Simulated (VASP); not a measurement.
# In3As (Pm-3m) in VASP: a series of runs, part 2 of 2

VASP 6.6.1. Earlier steps stand in the parts before.

## 4. Single point, PBEsol (As replaced by Bi, lengths x 1.032, strained and moved within the space group)

INCAR

```
ALGO = Fast ; EDIFF = 1E-6
ENCUT = 520 ; GGA = PS
ISIF = 2 ; ISMEAR = 0
LASPH = True ; LCHARG = True
LELF = True ; LREAL = False
LVHAR = True ; LWAVE = False
NBANDS = 35 ; NELM = 100
PREC = Accurate ; SIGMA = 0.1
```

KPOINTS

```
k-points
0
Gamma
  10 10 10
```

POSCAR

```
In3Bi
1.0
    4.7140986977      0.0000000000      0.0000000000
    0.0000000000      4.7140986977      0.0000000000
    0.0000000000      0.0000000000      4.7140986977
In Bi
3 1
Direct
    0.0000000000      0.5000000000      0.5000000000
    0.5000000000      0.0000000000      0.5000000000
    0.5000000000      0.5000000000      0.0000000000
    0.0000000000      0.0000000000      0.0000000000
```

Potentials or basis: VASP PAW PBE potentials, release 64 (In_d, Bi_d).

Command:

```sh
$ cat potpaw_PBE.64/In_d/POTCAR potpaw_PBE.64/Bi_d/POTCAR > POTCAR
$ mpirun -np 1 vasp_std > vasp.out
```

OUTCAR:

```text
EDIFF = 1E-6
   ENCUT = 520
   GGA = PS
   ISIF = 2
   ISMEAR = 0
   LASPH = True
   LREAL = False
   NELM = 100
   PREC = Accurate

 ion  position               nearest neighbor table
   1  0.000  0.500  0.500-   2 3.33   3 3.33   4 3.33   3 3.33   4 3.33   2 3.33   4 3.33   4 3.33
                             2 3.33   3 3.33   3 3.33   2 3.33
   2  0.500  0.000  0.500-   1 3.33   3 3.33   4 3.33   3 3.33   4 3.33   1 3.33   3 3.33   3 3.33
                             1 3.33   4 3.33   4 3.33   1 3.33
   3  0.500  0.500  0.000-   1 3.33   2 3.33   4 3.33   1 3.33   2 3.33   2 3.33   4 3.33   2 3.33
                             1 3.33   4 3.33   1 3.33   4 3.33
   4  0.000  0.000  0.000-   1 3.33   2 3.33   3 3.33   1 3.33   2 3.33   1 3.33   3 3.33   1 3.33
                             2 3.33   3 3.33   2 3.33   3 3.33

  LATTYP: Found a simple cubic cell.
 ALAT       =     4.7140986977

  Lattice vectors:

 A1 = (   4.7140986977,   0.0000000000,   0.0000000000)
 A2 = (   0.0000000000,   4.7140986977,   0.0000000000)
 A3 = (   0.0000000000,   0.0000000000,   4.7140986977)

Analysis of symmetry for initial positions (statically):
=====================================================================
 Subroutine PRICEL returns:
 Original cell was already a primitive cell.

 Routine SETGRP: Setting up the symmetry group for a
 simple cubic supercell.

 Subroutine GETGRP returns: Found 48 space group operations
 (whereof 48 operations were pure point group operations)
 out of a pool of 48 trial point group operations.

The static configuration has the point symmetry O_h .

Analysis of symmetry for dynamics (positions and initial velocities):
=====================================================================
 Subroutine PRICEL returns:
 Original cell was already a primitive cell.

 Routine SETGRP: Setting up the symmetry group for a
 simple cubic supercell.

 Subroutine GETGRP returns: Found 48 space group operations
 (whereof 48 operations were pure point group operations)
 out of a pool of 48 trial point group operations.

The dynamic configuration has the point symmetry O_h .

 Subroutine INISYM returns: Found 48 space group operations
 (whereof 48 operations are pure point group operations),
 and found     1 'primitive' translations

----------------------------------------------------------------------------------------

                                     Primitive cell

  volume of cell :     104.7601

  direct lattice vectors                    reciprocal lattice vectors
     4.714098698  0.000000000  0.000000000     0.212129627  0.000000000  0.000000000
     0.000000000  4.714098698  0.000000000     0.000000000  0.212129627  0.000000000
     0.000000000  0.000000000  4.714098698     0.000000000  0.000000000  0.212129627

  length of vectors
     4.714098698  4.714098698  4.714098698     0.212129627  0.212129627  0.212129627

  position of ions in fractional coordinates (direct lattice)
     0.000000000  0.500000000  0.500000000
     0.500000000  0.000000000  0.500000000
     0.500000000  0.500000000  0.000000000
     0.000000000  0.000000000  0.000000000

  ion indices of the primitive-cell ions
   primitive index   ion index
[... 28 lines left out ...]

 Found     56 irreducible k-points:

 Following reciprocal coordinates:
            Coordinates               Weight
  0.000000  0.000000  0.000000      1.000000
  0.100000  0.000000  0.000000      6.000000
  0.200000  0.000000  0.000000      6.000000
  0.300000  0.000000  0.000000      6.000000
  0.400000  0.000000  0.000000      6.000000
  0.500000  0.000000  0.000000      3.000000
[... 16 lines left out ...]
  0.200000  0.100000  0.100000     24.000000
  0.300000  0.100000  0.100000     24.000000
 [... further k-points ...]
   k-points           NKPTS =     56   k-points in BZ     NKDIM =     56   number of bands    NBANDS=     35
   number of dos      NEDOS =    301   number of ions     NIONS =      4
   total plane-waves  NPLWV =  46656
   dimension x,y,z NGX =    36 NGY =   36 NGZ =   36
   dimension x,y,z NGXF=    72 NGYF=   72 NGZF=   72
   ions per type =               3   1
   NGX,Y,Z   is equivalent  to a cutoff of  12.70, 12.70, 12.70 a.u.
   NGXF,Y,Z  is equivalent  to a cutoff of  25.39, 25.39, 25.39 a.u.
 SYSTEM =  unknown system
   PREC   = accura    normal or accurate (medium, high low for compatibility)
   ISTART =      0    job   : 0-new  1-cont  2-samecut
   ICHARG =      2    charge: 1-file 2-atom 10-const
   ISPIN  =      1    spin polarized calculation?
   LNONCOLLINEAR =      F non collinear calculations
   LSORBIT =      F    spin-orbit coupling
   LASPH  =      T    aspherical Exc in radial PAW
   ENCUT  =  520.0 eV  38.22 Ry    6.18 a.u.   8.77  8.77  8.77*2*pi/ulx,y,z
   NELM   =    100;   NELMIN=  2; NELMDL= -5     # of ELM steps
   EDIFF  = 0.1E-05   stopping-criterion for ELM
   LREAL  =      F    real-space projection
   EDIFFG = 0.1E-04   stopping-criterion for IOM
   NSW    =      0    number of steps for IOM
   IBRION =     -1    ionic relax: 0-MD 1-quasi-New 2-CG
   NFREE  =      0    steps in history (QN), initial steepest desc. (CG)
   ISIF   =      2    stress and relaxation
   ISYM   =      2    0-nonsym 1-usesym 2-fastsym
   POTIM  = 0.5000    time-step for ionic-motion
   TEBEG  =    0.0;   TEEND  =   0.0 temperature during run
   PSTRESS=    0.0 pullay stress
   NELECT =      54.0000    total number of electrons
   NUPDOWN=      -1.0000    fix difference up-down
   EMIN   =  10.00;   EMAX   =-10.00  energy-range for DOS
   EFERMI =   0.00;   METHOD = LEGACY
   ISMEAR =     0;   SIGMA  =   0.10  broadening in eV -4-tet -1-fermi 0-gaus
   EFERMI_NEDOS =   21; number of points for ismear=-14 and -15
   IALGO  =     68    algorithm
   IMIX   =      4    mixing-type and parameters
     AMIX     =   0.40;   BMIX     =  1.00
     AMIX_MAG =   1.60;   BMIX_MAG =  1.00
  volume/ion in A,a.u.               =      26.19       176.74
  Fermi-wavevector in a.u.,A,eV,Ry     =   1.312625  2.480502 23.442634  1.722985
  Thomas-Fermi vector in A             =   2.443005
   LORBIT       =      0    0 simple, 1 ext, 2 COOP (PROOUT), +10 PAW based schemes
   GGA     = PS    functional components
   LHFCALC =     F    Hartree Fock is set to
   AEXX    =    0.0000 exact exchange contribution
   IVDW    =     0    specifies the selected vdW correction
   LEPSILON=     F    determine dielectric tensor
   LRPA    =     F    only Hartree local field effects (RPA)
 non-spin polarized calculation
 RMM-DIIS sequential band-by-band and
 Gauss-broadening in eV      SIGMA  =   0.10
  energy-cutoff  :      520.00
  volume of cell :      104.76
 maximum number of plane-waves:      2872
 NGX is ok and might be reduce to    36
   NGX = 17   NGY = 17   NGZ = 17

 number of electron      54.0000021 magnetization

 Free energy of the ion-electron system (eV)
  ---------------------------------------------------
  ext. energy  EPLUGINS =         0.00000000
  ---------------------------------------------------
  free energy    TOTEN  =       -13.18410683 eV

  energy without entropy =      -13.17157944  energy(sigma->0) =      -13.17784313

 E-fermi :   7.9495     XC(G=0): -10.6244

 val. band max:        7.9428629924   @ k =   0.4000   0.3000   0.1000
 cond. band min:       7.9885840082   @ k =   0.5000   0.2000   0.0000
 fundamental gap:      0.0457210157
 Fermi energy:         7.9495295788

 k-point     1 :       0.0000    0.0000    0.0000
  band No.  band energies     occupation
      1     -14.7570      2.00000
      2     -14.7570      2.00000
      3     -14.7555      2.00000
      4     -14.7555      2.00000
      5     -14.7555      2.00000
      6      -6.7280      2.00000
[... 901 lines left out ...]
     34      13.2676      0.00000
     35      15.3479      0.00000

 [... further k-points ...]

------------------------ aborting loop because EDIFF is reached ----------------------------------------

  FORCE on cell =-STRESS in cart. coord.  units (eV):
  Direction    XX          YY          ZZ          XY          YZ          ZX
  --------------------------------------------------------------------------------------
  -------------------------------------------------------------------------------------
  Total        1.4272778      1.4272778      1.4272778     -0.0000000     -0.0000000     -0.0000000
  in kB       21.8284599     21.8284599     21.8284599     -0.0000000     -0.0000000     -0.0000000
  external PRESSURE =      21.8284599 kB  Pullay stress =       0.0000000 kB

 VOLUME and BASIS-vectors are now :
 -----------------------------------------------------------------------------
  energy-cutoff  :      520.00
  volume of cell :      104.76
      direct lattice vectors                 reciprocal lattice vectors
     4.714098698  0.000000000  0.000000000     0.212129627  0.000000000  0.000000000
     0.000000000  4.714098698  0.000000000     0.000000000  0.212129627  0.000000000
     0.000000000  0.000000000  4.714098698     0.000000000  0.000000000  0.212129627

 POSITION                                       TOTAL-FORCE (eV/Angst)
 -----------------------------------------------------------------------------------
      0.00000      2.35705      2.35705         0.000000      0.000000      0.000000
      2.35705      0.00000      2.35705         0.000000      0.000000      0.000000
      2.35705      2.35705      0.00000         0.000000      0.000000      0.000000
      0.00000      0.00000      0.00000         0.000000      0.000000      0.000000
 -----------------------------------------------------------------------------------
    total drift:                                0.000000      0.000000      0.000000

  FREE ENERGIE OF THE ION-ELECTRON SYSTEM (eV)
  ---------------------------------------------------
  free  energy   TOTEN  =       -13.1841068303 eV

  energy  without entropy=      -13.1715794389  energy(sigma->0) =      -13.17784313
```

stdout:

```text
POSCAR found type information on POSCAR InBi
 POSCAR found :  2 types and       4 ions
 scaLAPACK will be used
 -----------------------------------------------------------------------------
|                                                                             |
|                                                                             |
|     You enforced a specific xc type in the INCAR file but a different       |
|     I HOPE YOU KNOW WHAT YOU ARE DOING!                                     |
|                                                                             |
 -----------------------------------------------------------------------------

 LDA part: xc-table for (Slater+PW92), standard interpolation
 POSCAR, INCAR and KPOINTS ok, starting setup
 FFT: planning ... GRIDC
 FFT: planning ... GRID_SOFT
 FFT: planning ... GRID
 WAVECAR not read
 entering main loop
```

Wall time 69 s (1 thread of Intel Xeon 6975P-C (Granite Rapids), shared host); peak memory 0.32 GiB.

What came out:

```
Free energy            : -13.1841 eV
Pressure               : 2.2 GPa
Band gap on the k mesh : none (metal or under the smearing width)
```

Levels at points of the mesh, in eV from the Fermi level:
```csv
k point,band 24,band 25,band 26,band 27,band 28,band 29,band 30,band 31
"(0.00, 0.00, 0.00)",-3.15,-3.15,-2.27,-2.27,2.56,2.56,2.56,3.77
"(0.50, 0.00, 0.00)",-1.69,-1.66,-1.66,-0.29,-0.29,0.26,1.04,4.83
"(0.50, 0.50, 0.00)",-5.96,-0.48,-0.44,0.49,0.49,1.49,1.59,1.59
"(0.50, 0.50, 0.50)",-4.48,-4.41,-4.41,-4.41,-3.43,6.14,6.14,6.14
```

Caveat: the PAW data sets were made with another functional, which shifts forces and pressure a little; spin-orbit coupling is left out, which moves the levels of the heavy elements.

## 5. Overview

```csv
potentials or basis,cell,k mesh,further INCAR settings,gap on the mesh (eV),pressure (GPa)
"VASP PAW PBE potentials, release 64 (In_d, As)",strained and moved within a subgroup,10 × 10 × 10,ALGO = Fast; EDIFF = 1e-06; NBANDS = 30,none,-6.1
"VASP PAW PBE potentials, release 64 (In_d, As)",strained and moved within a subgroup,9 × 9 × 9,ALGO = Fast; EDIFF = 1e-07; NBANDS = 30,none,-5.6
"VASP PAW PBE potentials, release 64 (In_d, Bi_d)","As replaced by Bi, lengths x 1.032, strained and moved within the space group",10 × 10 × 10,ALGO = Fast; EDIFF = 1e-06; NBANDS = 35,none,2.2
```

Alike in all rows: task single point; level PBEsol; no spin polarisation; cutoff (eV) 520; smearing gaussian 0.1 eV.

Caveats: the PAW data sets were made with another functional, which shifts forces and pressure a little; spin-orbit coupling is left out, which moves the levels of the heavy elements (some runs).

Total energies depend on the potentials used, so only differences within one code and one set of settings carry meaning.
